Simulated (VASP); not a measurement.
A run of VASP 6.6.1 is set up as follows.

Contents of INCAR:

```
PREC     = Accurate       # precision mode
ENCUT    = 520            # plane-wave cutoff, eV
EDIFF    = 1E-7           # SCF threshold, eV
ISMEAR   = 0              # smearing method
SIGMA    = 0.05           # smearing width, eV
LREAL    = F              # projectors in reciprocal space
LASPH    = T              # aspherical terms in the spheres
NELM     = 60             # most SCF steps
ALGO     = Normal         # electronic algorithm
ISIF     = 2              # what is computed and relaxed
LWAVE    = F              # write WAVECAR
LCHARG   = T              # write CHGCAR
LDIPOL   = T            
IDIPOL   = 3            
DIPOL    = 0.5 0.5 0.500
GGA      = PE             # functional
LELF     = T              # ELF
LVHAR    = T            
LVACPOTAV= T
```

Contents of KPOINTS:

```
regular mesh
0
Gamma
  7 7 1
```

POSCAR

```
MgPt3
1.0
    3.8800000000      0.0000000000      0.0000000000
    0.0000000000      3.8800000000      0.0000000000
    0.0000000000      0.0000000000     24.3000000000
Pt Mg
9 3
Direct
    0.0000000000      0.5000000000      0.3086419753
    0.5000000000      0.0000000000      0.3086419753
    0.5000000000      0.5000000000      0.3851851852
    0.0000000000      0.5000000000      0.4617283951
    0.5000000000      0.0000000000      0.4617283951
    0.5000000000      0.5000000000      0.5382716049
    0.0000000000      0.5000000000      0.6148148148
    0.5000000000      0.0000000000      0.6148148148
    0.5000000000      0.5000000000      0.6913580247
    0.0000000000      0.0000000000      0.3851851852
    0.0000000000      0.0000000000      0.5382716049
    0.0000000000      0.0000000000      0.6913580247
```

Potentials or basis: VASP PAW PBE potentials, release 64 (Pt, Mg).

The run is started by

```bash
$ cat potpaw_PBE.64/Pt/POTCAR potpaw_PBE.64/Mg/POTCAR > POTCAR
$ mpirun -np 1 vasp_std > vasp.out
```

(1) Estimate the work function of the upper face.

(2) Predict the work function of the lower face.

(3) What does it give for the largest force?

Answers

(1) 4.71 eV.

(2) 5.34 eV.

(3) 1.197 eV/Å.

Time and hardware: the VASP run behind this took 8.3 min on one MPI rank of Intel Xeon 6975P-C (Granite Rapids). The host was shared with other jobs.
